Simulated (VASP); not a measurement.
# Interstitial O in SnO2 (Cassiterite), part 6 of 11

Wanted: what interstitial O costs in SnO2 (Cassiterite) and how the lattice relaxes round it. The start is a cell from a database of measured crystal structures.

VASP 6.6.1, plane waves and PAW; the level of theory is named at each step.

So far. Step 6 (Reference Sn): The run ended after 7 ionic steps, 0.003 eV below its first step, once forces and stress met EDIFFG = -0.02. Step 6 (Reference Sn): Energy at zero smearing: -8.49029 eV.

## Step 7: The defect cell

This step: PBEsol; plane waves and PAW (Sn, O) (VASP 6.6.1).

System of this step: Cassiterite. The cell holds 73 atoms: 24 Sn and 49 O. Its edges and angles: a = 9.544 Å, b = 9.544 Å, c = 9.659 Å, α = 90.0°, β = 90.0°, γ = 90.0°. It derives from SnO2 (Cassiterite). Nearest the centre at fractional (0.000, 0.250, 0.083): O73 at 0.03 Å, O31 at 1.87 Å, O49 at 1.88 Å, O61 at 1.91 Å, O43 at 1.95 Å, Sn7 at 2.51 Å, Sn13 at 2.51 Å, Sn1 at 2.53 Å.

Atoms within 3.3 Å of the defect's centre start slightly displaced, with symmetry off, so that a distortion can develop. The atoms relax at the host's fixed cell.

INCAR reads:

```
SYSTEM = Sn24O49
PREC = Normal
ENCUT = 400
EDIFF = 1E-05
NELM = 120
ISMEAR = 0
SIGMA = 0.05
LREAL = Auto
ALGO = Fast
GGA = PS
NBANDS = 248
LORBIT = 11
LWAVE = True
LCHARG = .TRUE.
NCORE = 8
LASPH = .TRUE.
IBRION = 2
NSW = 50
ISIF = 2
EDIFFG = -0.03
POTIM = 0.4
MAXMIX = 40
ISYM = 0
```

POSCAR reads:

```
Sn24O49
1.0
    9.5441685338      0.0000000000      0.0000000000
    0.0000000000      9.5441685338      0.0000000000
    0.0000000000      0.0000000000      9.6589442523
Sn O
24 49
Direct
    0.2503952100      0.2495847600      0.1686557700
    0.2500000000      0.2500000000      0.5000000000
    0.2500000000      0.2500000000      0.8333333300
    0.2500000000      0.7500000000      0.1666666700
    0.2500000000      0.7500000000      0.5000000000
    0.2500000000      0.7500000000      0.8333333300
    0.7512938700      0.2532769100      0.1662674500
    0.7500000000      0.2500000000      0.5000000000
    0.7500000000      0.2500000000      0.8333333300
    0.7500000000      0.7500000000      0.1666666700
    0.7500000000      0.7500000000      0.5000000000
    0.7500000000      0.7500000000      0.8333333300
    0.9979448300      0.9995925900      0.0024349700
    0.0000000000      0.0000000000      0.3333333300
    0.0000000000      0.0000000000      0.6666666700
    0.9990132500      0.5045829700      0.0060884200
    0.0000000000      0.5000000000      0.3333333300
    0.0000000000      0.5000000000      0.6666666700
    0.5000000000      0.0000000000      0.0000000000
    0.5000000000      0.0000000000      0.3333333300
    0.5000000000      0.0000000000      0.6666666700
    0.5000000000      0.5000000000      0.0000000000
    0.5000000000      0.5000000000      0.3333333300
    0.5000000000      0.5000000000      0.6666666700
    0.4032115100      0.0967884900      0.1666666700
    0.4032115100      0.0967884900      0.5000000000
    0.4032115100      0.0967884900      0.8333333300
    0.4032115100      0.5967884900      0.1666666700
    0.4032115100      0.5967884900      0.5000000000
    0.4032115100      0.5967884900      0.8333333300
    0.9023081700      0.1017373000      0.1653224600
    0.9032115100      0.0967884900      0.5000000000
    0.9037176100      0.0949480100      0.8291676000
    0.9032115100      0.5967884900      0.1666666700
    0.9032115100      0.5967884900      0.5000000000
    0.9032115100      0.5967884900      0.8333333300
    0.3467884900      0.3467884900      0.0000000000
    0.3467884900      0.3467884900      0.3333333300
    0.3467884900      0.3467884900      0.6666666700
    0.3467884900      0.8467884900      0.0000000000
    0.3467884900      0.8467884900      0.3333333300
    0.3467884900      0.8467884900      0.6666666700
    0.8423164100      0.3476008800      0.9982341300
    0.8435515200      0.3435100400      0.3341670200
    0.8467884900      0.3467884900      0.6666666700
    0.8467884900      0.8467884900      0.0000000000
    0.8467884900      0.8467884900      0.3333333300
    0.8467884900      0.8467884900      0.6666666700
    0.0977925000      0.4020833500      0.1607603200
    0.0967884900      0.4032115100      0.5000000000
    0.0958808100      0.4034739000      0.8306945200
    0.0967884900      0.9032115100      0.1666666700
    0.0967884900      0.9032115100      0.5000000000
    0.0967884900      0.9032115100      0.8333333300
    0.5967884900      0.4032115100      0.1666666700
    0.5967884900      0.4032115100      0.5000000000
    0.5967884900      0.4032115100      0.8333333300
    0.5967884900      0.9032115100      0.1666666700
    0.5967884900      0.9032115100      0.5000000000
    0.5967884900      0.9032115100      0.8333333300
    0.1525686400      0.1499335100      0.0019043200
    0.1525818200      0.1518383100      0.3349479300
    0.1532115100      0.1532115100      0.6666666700
    0.1532115100      0.6532115100      0.0000000000
    0.1532115100      0.6532115100      0.3333333300
    0.1532115100      0.6532115100      0.6666666700
    0.6532115100      0.1532115100      0.0000000000
    0.6532115100      0.1532115100      0.3333333300
    0.6532115100      0.1532115100      0.6666666700
    0.6532115100      0.6532115100      0.0000000000
    0.6532115100      0.6532115100      0.3333333300
    0.6532115100      0.6532115100      0.6666666700
    0.9999773300      0.2482360000      0.0806385800
```

KPOINTS reads:

```
Automatic mesh
0
Gamma
1 1 1
0 0 0
```

The projector-augmented-wave data sets are Sn and O (PBE family, release 64).

Launch:

```console
> mpirun -np 8 vasp_gam
```

The program printed:

```text
[banner, memory and clock lines left out]
running    8 mpi-ranks, on    1 nodes
 distrk:  each k-point on    8 cores,    1 groups
 distr:  one band on    8 cores,    1 groups

 POSCAR found type information on POSCAR SnO
 POSCAR found :  2 types and      73 ions
 [... a notice as in an earlier step ...]

 [... a notice as in an earlier step ...]

 LDA part: xc-table for (Slater+PW92), standard interpolation
 POSCAR, INCAR and KPOINTS ok, starting setup
 FFT: planning ... GRIDC
 FFT: planning ... GRID_SOFT
 FFT: planning ... GRID
 WAVECAR not read
 entering main loop
       N       E                     dE             d eps       ncg     rms          rms(c)
DAV:   1     0.367732276179E+04    0.36773E+04   -0.18959E+05   504   0.124E+03
DAV:   2    -0.132363369663E+03   -0.38097E+04   -0.36425E+04   704   0.338E+02
DAV:   3    -0.536032694542E+03   -0.40367E+03   -0.39715E+03   592   0.117E+02
DAV:   4    -0.546046046598E+03   -0.10013E+02   -0.99440E+01   608   0.195E+01
DAV:   5    -0.546297514635E+03   -0.25147E+00   -0.25088E+00   592   0.294E+00    0.531E+01
RMM:   6    -0.480796758661E+03    0.65501E+02   -0.24371E+02   496   0.264E+01    0.230E+01
RMM:   7    -0.481979718165E+03   -0.11830E+01   -0.33115E+01   496   0.863E+00    0.208E+01
RMM:   8    -0.479663799333E+03    0.23159E+01   -0.72053E+00   499   0.396E+00    0.124E+01
RMM:   9    -0.477792077934E+03    0.18717E+01   -0.26887E+00   496   0.341E+00    0.772E+00
RMM:  10    -0.477221079552E+03    0.57100E+00   -0.70058E-01   502   0.163E+00    0.334E+00
RMM:  11    -0.477115504270E+03    0.10558E+00   -0.23764E-01   517   0.822E-01    0.315E+00
RMM:  12    -0.477097577751E+03    0.17927E-01   -0.91369E-02   570   0.448E-01    0.261E+00
RMM:  13    -0.477087520171E+03    0.10058E-01   -0.33459E-02   500   0.317E-01    0.201E+00
RMM:  14    -0.477089809940E+03   -0.22898E-02   -0.21762E-02   500   0.275E-01    0.249E+00
RMM:  15    -0.477098798512E+03   -0.89886E-02   -0.87642E-03   510   0.159E-01    0.278E+00
RMM:  16    -0.477084133444E+03    0.14665E-01   -0.53569E-03   501   0.134E-01    0.188E+00
RMM:  17    -0.477082803981E+03    0.13295E-02   -0.18760E-03   496   0.112E-01    0.123E+00
RMM:  18    -0.477080864118E+03    0.19399E-02   -0.72355E-04   497   0.546E-02    0.476E-01
RMM:  19    -0.477081253219E+03   -0.38910E-03   -0.15568E-04   463   0.291E-02    0.221E-01
RMM:  20    -0.477081430675E+03   -0.17746E-03   -0.73342E-05   419   0.182E-02    0.865E-02
RMM:  21    -0.477081508697E+03   -0.78022E-04   -0.18429E-05   314   0.117E-02    0.388E-02
RMM:  22    -0.477081507811E+03    0.88545E-06   -0.41983E-06   290   0.419E-03
   1 F= -.47708151E+03 E0= -.47704586E+03  d E =-.477082E+03
 curvature:   0.00 expect dE= 0.000E+00 dE for cont linesearch  0.000E+00
 trial: gam= 0.00000 g(F)=  0.254E+01 g(S)=  0.000E+00 ort = 0.000E+00 (trialstep = 0.100E+01)
 search vector abs. value=  0.254E+01
 bond charge predicted
       N       E                     dE             d eps       ncg     rms          rms(c)
DAV:   1    -0.477619504370E+03   -0.53800E+00   -0.25061E+02   496   0.342E+01    0.367E+00
RMM:   2    -0.478798206046E+03   -0.11787E+01   -0.70789E+00   496   0.531E+00    0.846E+00
RMM:   3    -0.478488700167E+03    0.30951E+00   -0.66387E-01   496   0.173E+00    0.762E+00
RMM:   4    -0.478170390616E+03    0.31831E+00   -0.14110E-01   498   0.757E-01    0.553E+00
RMM:   5    -0.478045638075E+03    0.12475E+00   -0.22562E-01   499   0.782E-01    0.275E+00
RMM:   6    -0.478042706782E+03    0.29313E-02   -0.33961E-02   496   0.387E-01    0.315E+00
RMM:   7    -0.478034781606E+03    0.79252E-02   -0.16606E-02   497   0.239E-01    0.283E+00
RMM:   8    -0.478017933098E+03    0.16849E-01   -0.48784E-03   547   0.114E-01    0.696E-01
RMM:   9    -0.478021435520E+03   -0.35024E-02   -0.19702E-03   499   0.883E-02    0.702E-01
RMM:  10    -0.478021823309E+03   -0.38779E-03   -0.10797E-03   499   0.632E-02    0.805E-01
RMM:  11    -0.478020609458E+03    0.12139E-02   -0.83514E-04   500   0.502E-02    0.467E-01
RMM:  12    -0.478020982636E+03   -0.37318E-03   -0.31724E-04   496   0.364E-02    0.499E-01
RMM:  13    -0.478020541457E+03    0.44118E-03   -0.21252E-04   480   0.242E-02    0.223E-01
RMM:  14    -0.478020597574E+03   -0.56116E-04   -0.46733E-05   392   0.131E-02    0.110E-01
RMM:  15    -0.478020631343E+03   -0.33770E-04   -0.18610E-05   320   0.832E-03    0.406E-02
RMM:  16    -0.478020644400E+03   -0.13057E-04   -0.47046E-06   300   0.458E-03    0.246E-02
RMM:  17    -0.478020646042E+03   -0.16423E-05   -0.19862E-06   282   0.293E-03
   2 F= -.47802065E+03 E0= -.47799281E+03  d E =-.939138E+00
[... from here on, the cycles between the ionic steps are left out ...]
   3 F= -.47808488E+03 E0= -.47805491E+03  d E =-.100337E+01
   4 F= -.47848972E+03 E0= -.47846307E+03  d E =-.404837E+00
   5 F= -.47858216E+03 E0= -.47855939E+03  d E =-.497274E+00
   6 F= -.47888929E+03 E0= -.47887488E+03  d E =-.307134E+00
   7 F= -.47930595E+03 E0= -.47930453E+03  d E =-.723795E+00
   8 F= -.47959315E+03 E0= -.47959304E+03  d E =-.287199E+00
   9 F= -.47984969E+03 E0= -.47984969E+03  d E =-.543736E+00
  10 F= -.48013683E+03 E0= -.48013683E+03  d E =-.287145E+00
  11 F= -.48049443E+03 E0= -.48049443E+03  d E =-.644739E+00
  12 F= -.48072631E+03 E0= -.48072631E+03  d E =-.231882E+00
  13 F= -.48091642E+03 E0= -.48091642E+03  d E =-.421992E+00
  14 F= -.48105973E+03 E0= -.48105973E+03  d E =-.143313E+00
  15 F= -.48114892E+03 E0= -.48114892E+03  d E =-.232499E+00
  16 F= -.48126153E+03 E0= -.48126153E+03  d E =-.112614E+00
  17 F= -.48128630E+03 E0= -.48128630E+03  d E =-.137382E+00
  18 F= -.48133804E+03 E0= -.48133804E+03  d E =-.517462E-01
  19 F= -.48135237E+03 E0= -.48135237E+03  d E =-.660771E-01
  20 F= -.48139521E+03 E0= -.48139521E+03  d E =-.428359E-01
  21 F= -.48140371E+03 E0= -.48140371E+03  d E =-.513339E-01
  22 F= -.48143654E+03 E0= -.48143654E+03  d E =-.328333E-01
  23 F= -.48143961E+03 E0= -.48143961E+03  d E =-.359004E-01
  24 F= -.48145823E+03 E0= -.48145823E+03  d E =-.186254E-01
  25 F= -.48145882E+03 E0= -.48145882E+03  d E =-.192102E-01
  26 F= -.48147230E+03 E0= -.48147230E+03  d E =-.134766E-01
  27 F= -.48147507E+03 E0= -.48147507E+03  d E =-.162468E-01
  28 F= -.48148455E+03 E0= -.48148455E+03  d E =-.948188E-02
  29 F= -.48148715E+03 E0= -.48148715E+03  d E =-.120818E-01
  30 F= -.48149550E+03 E0= -.48149550E+03  d E =-.835277E-02
  31 F= -.48149939E+03 E0= -.48149939E+03  d E =-.122384E-01
  32 F= -.48150600E+03 E0= -.48150600E+03  d E =-.661409E-02
  33 F= -.48151218E+03 E0= -.48151218E+03  d E =-.127974E-01
  34 F= -.48152026E+03 E0= -.48152026E+03  d E =-.807892E-02
  35 F= -.48152243E+03 E0= -.48152243E+03  d E =-.102424E-01
  36 F= -.48152907E+03 E0= -.48152907E+03  d E =-.664321E-02
  37 F= -.48152932E+03 E0= -.48152932E+03  d E =-.689754E-02
  38 F= -.48153295E+03 E0= -.48153295E+03  d E =-.362922E-02
  39 F= -.48153329E+03 E0= -.48153329E+03  d E =-.396975E-02
  40 F= -.48153600E+03 E0= -.48153600E+03  d E =-.270575E-02
  41 F= -.48153625E+03 E0= -.48153625E+03  d E =-.295990E-02
  42 F= -.48153835E+03 E0= -.48153835E+03  d E =-.209169E-02
  43 F= -.48153839E+03 E0= -.48153839E+03  d E =-.214150E-02
  44 F= -.48153945E+03 E0= -.48153945E+03  d E =-.105457E-02
  45 F= -.48153945E+03 E0= -.48153945E+03  d E =-.105444E-02
 curvature:  -1.65 expect dE=-0.163E-02 dE for cont linesearch -0.460E-06
 trial: gam= 0.53346 g(F)=  0.987E-03 g(S)=  0.000E+00 ort =-0.365E-04 (trialstep = 0.118E+01)
 search vector abs. value=  0.231E-02
 bond charge predicted
       N       E                     dE             d eps       ncg     rms          rms(c)
DAV:   1    -0.481539108700E+03    0.34017E-03   -0.60554E-01   536   0.180E+00    0.137E-01
RMM:   2    -0.481540120616E+03   -0.10119E-02   -0.11252E-02   496   0.230E-01    0.600E-02
RMM:   3    -0.481540160397E+03   -0.39781E-04   -0.85122E-04   498   0.656E-02    0.329E-02
RMM:   4    -0.481540154185E+03    0.62119E-05   -0.22226E-04   496   0.284E-02    0.141E-02
RMM:   5    -0.481540157494E+03   -0.33089E-05   -0.53464E-05   385   0.117E-02
  46 F= -.48154016E+03 E0= -.48154016E+03  d E =-.708125E-03
 trial-energy change:   -0.000708  1 .order   -0.000674   -0.001139   -0.000209
 step:   1.4411(harm=  1.4411)  dis= 0.00325  next Energy=  -481.540147 (dE=-0.697E-03)
 reached required accuracy - stopping structural energy minimisation
 writing wavefunctions
```

It took 10 min on 8 MPI ranks of Intel Xeon Platinum 8488C (Sapphire Rapids), shared host; peak memory 1.2 GiB; 82 min of CPU time.

Parts of OUTCAR (step 7):

```text
   NELECT =     390.0000    total number of electrons

 E-fermi :   4.1411

 k-point     1 :       0.0000    0.0000    0.0000
  band No.  band energies     occupation
    ...
    191       3.2771      2.00000
    192       3.3284      2.00000
    193       3.7596      2.00000
    194       3.7610      2.00000
    195       3.8872      2.00000
    196       4.8248      0.00000
    197       7.9404      0.00000
    198       7.9556      0.00000
    199       8.0144      0.00000
    200       8.0498      0.00000
    ...

  Total      -25.5264422    -26.2983668    -19.2584776     -4.3489781     -2.5732051     -2.5980747
  in kB      -46.4830923    -47.8887502    -35.0692660     -7.9193939     -4.6857501     -4.7310372
  external PRESSURE =     -43.1470362 kB  Pullay stress =       0.0000000 kB

 POSITION                                       TOTAL-FORCE (eV/Angst)
 -----------------------------------------------------------------------------------
      2.38249      2.39624      1.57363         0.001606      0.001930      0.002527
      2.38516      2.38763      4.80464         0.002200      0.003039      0.000021
      2.43924      2.42377      8.01653        -0.001364     -0.000279     -0.005416
      2.39840      7.17810      1.59846        -0.005817      0.000770      0.012305
      2.42215      7.15294      4.82922         0.005634      0.012915     -0.003038
      2.42158      7.15146      8.02760        -0.006014      0.002375     -0.003518
      7.09776      2.47519      1.59855         0.001440      0.006431      0.010624
      7.16875      2.39846      4.81211        -0.011811      0.000853      0.005295
      7.17557      2.40888      8.04501         0.004425     -0.002688     -0.005714
      7.18229      7.19390      1.62216         0.005008     -0.013094     -0.004539
      7.15358      7.13524      4.83718         0.002397      0.014522      0.012714
      7.18463      7.18956      8.05104        -0.000567     -0.006628      0.005430
      0.11385      9.50265      9.55738        -0.004914      0.001687     -0.010887
      0.07582      9.46182      3.29453        -0.009046      0.010708     -0.005663
      9.53181      0.04115      6.42688        -0.001988     -0.000655      0.010044
      9.53953      4.80458      9.64118        -0.008583     -0.006560     -0.002954
      0.01122      4.78857      3.20500         0.001610     -0.005440      0.002299
      0.01991      4.77314      6.42943        -0.010848     -0.004838     -0.003425
      4.78486      0.02228      9.65126         0.003590      0.004267     -0.003166
      4.77113      0.03604      3.21496        -0.002119     -0.004070      0.005084
      4.80069      0.01165      6.42760         0.010835      0.000657      0.002064
      4.78574      4.81629      9.64292         0.013988     -0.008621      0.002036
      4.76148      4.78934      3.21444         0.014298     -0.010222     -0.006860
      4.79887      4.77731      6.42857         0.005494     -0.003387     -0.003645
[...]
-----------------------------------------------------------------------------------
    total drift:                               -0.060046     -0.025560      0.091827

  FREE ENERGIE OF THE ION-ELECTRON SYSTEM (eV)
  ---------------------------------------------------
  free  energy   TOTEN  =      -481.5401574936 eV

  energy  without entropy=     -481.5401574936  energy(sigma->0) =     -481.54015749

[... 6 parts as in an earlier step ...]

[... 4 further parts left out ...]
```

The steps of the relaxation (22 of 46):

| step | energy less that of the first step (eV) | largest force (eV/Å) |
| --- | --- | --- |
| 1 | 0.0000 | 3.3291 |
| 3 | -1.0034 | 1.2430 |
| 5 | -1.5006 | 2.3177 |
| 7 | -2.2244 | 2.7447 |
| 10 | -3.0553 | 1.6697 |
| 12 | -3.6448 | 1.1257 |
| 14 | -3.9782 | 0.6029 |
| 16 | -4.1800 | 0.4392 |
| 18 | -4.2565 | 0.3475 |
| 20 | -4.3137 | 0.2545 |
| 22 | -4.3550 | 0.2196 |
| 25 | -4.3773 | 0.2150 |
| 27 | -4.3936 | 0.2571 |
| 29 | -4.4056 | 0.1436 |
| 31 | -4.4179 | 0.1591 |
| 33 | -4.4307 | 0.1522 |
| 35 | -4.4409 | 0.1544 |
| 37 | -4.4478 | 0.0968 |
| 40 | -4.4545 | 0.0594 |
| 42 | -4.4568 | 0.0440 |
| 44 | -4.4579 | 0.0317 |
| 46 | -4.4586 | 0.0200 |

The atoms that moved most (Å):

| atom | dx | dy | dz | length |
| --- | --- | --- | --- | --- |
| O73 | -0.557 | -0.935 | 0.368 | 1.149 |
| O31 | -0.466 | -0.375 | 0.449 | 0.748 |
| O68 | -0.145 | 0.156 | 0.016 | 0.214 |
| O43 | -0.089 | 0.174 | -0.019 | 0.197 |
| Sn13 | 0.133 | -0.038 | -0.125 | 0.187 |
| O61 | 0.149 | -0.022 | -0.095 | 0.178 |
| Sn14 | 0.076 | -0.082 | 0.075 | 0.135 |
| O47 | 0.073 | -0.098 | 0.052 | 0.133 |

This step gave:

* electronic cycles: 358
* electrons: 390
* free energy (TOTEN): -481.5402 eV
* Fermi energy: 4.141 eV

Valence density in the ac plane at fractional y = 0.250, through the centre, with atoms of Sn within 0.45 Å of it. It is the smooth field of the valence electrons, not physical close to the nuclei.

Values in e/Å³, 13 rows by 16 columns, each cell a mean:
```
 0.03  0.08  0.24  0.29  0.22  0.28  0.18  0.05  0.03  0.10  0.28  0.29  0.21  0.22  0.11  0.04
 0.03  0.07  0.16  0.12  0.01  0.16  0.12  0.05  0.04  0.07  0.16  0.10  0.01  0.16  0.11  0.05
 0.03  0.07  0.16  0.12  0.01  0.16  0.12  0.05  0.04  0.07  0.17  0.11  0.02  0.17  0.12  0.05
 0.03  0.11  0.30  0.30  0.22  0.29  0.18  0.05  0.03  0.11  0.30  0.29  0.22  0.30  0.20  0.06
 0.04  0.13  0.36  0.32  0.23  0.33  0.22  0.06  0.04  0.13  0.36  0.32  0.23  0.34  0.23  0.06
 0.03  0.08  0.19  0.18  0.11  0.21  0.12  0.05  0.03  0.07  0.19  0.18  0.11  0.21  0.13  0.05
 0.04  0.07  0.16  0.05 -0.05  0.15  0.11  0.05  0.03  0.07  0.16  0.06 -0.05  0.15  0.11  0.05
 0.03  0.09  0.22  0.23  0.19  0.26  0.15  0.05  0.04  0.17  0.36  0.28  0.19  0.26  0.16  0.05
 0.04  0.14  0.36  0.29  0.23  0.36  0.24  0.06  0.07  0.33  0.69  0.38  0.23  0.37  0.27  0.07
 0.04  0.09  0.22  0.23  0.19  0.25  0.15  0.05  0.04  0.15  0.33  0.26  0.18  0.25  0.15  0.06
 0.08  0.08  0.15  0.06 -0.04  0.15  0.11  0.05  0.04  0.08  0.16  0.04 -0.03  0.17  0.19  0.18
 0.10  0.07  0.16  0.17  0.11  0.20  0.12  0.05  0.03  0.08  0.20  0.18  0.12  0.20  0.25  0.25
 0.04  0.09  0.26  0.30  0.23  0.31  0.21  0.06  0.04  0.13  0.36  0.33  0.21  0.22  0.14  0.08
```
Columns run along a (9.5 Å), rows up along c (9.7 Å). Atoms in or near the plane, at fractional coordinates: Sn at (0.25, 0.16), Sn at (0.25, 0.50), Sn at (0.26, 0.83), Sn at (0.74, 0.17), Sn at (0.75, 0.50), Sn at (0.75, 0.83).

The run ended after 46 ionic steps, 4.459 eV below its first step, once the forces on the free atoms met EDIFFG = -0.03.

After the relaxation O lies 1.15 Å from the centre of its site, and its nearest atoms are 1 O at 1.49 Å.

(Continued in part 7 of 11.)

[Lines on the potential files, build, host, timing and source positions are cut from VASP's logs without a mark.]

[Logs are printed without paths, hosts, clocks, repeated set-up lines and the standing remarks that a program may print on its own settings, such as how far it seeks lower states.]

[Hosts, paths, dates, database ids (printed as entryN), source tags and the programs' standing remarks are cut or masked in the printed files.]

[In band tables of VASP the shares of atoms and orbitals are scaled to a sum of 1 inside the atoms' spheres.]

[Runs that stopped without an error message from VASP are left out.]
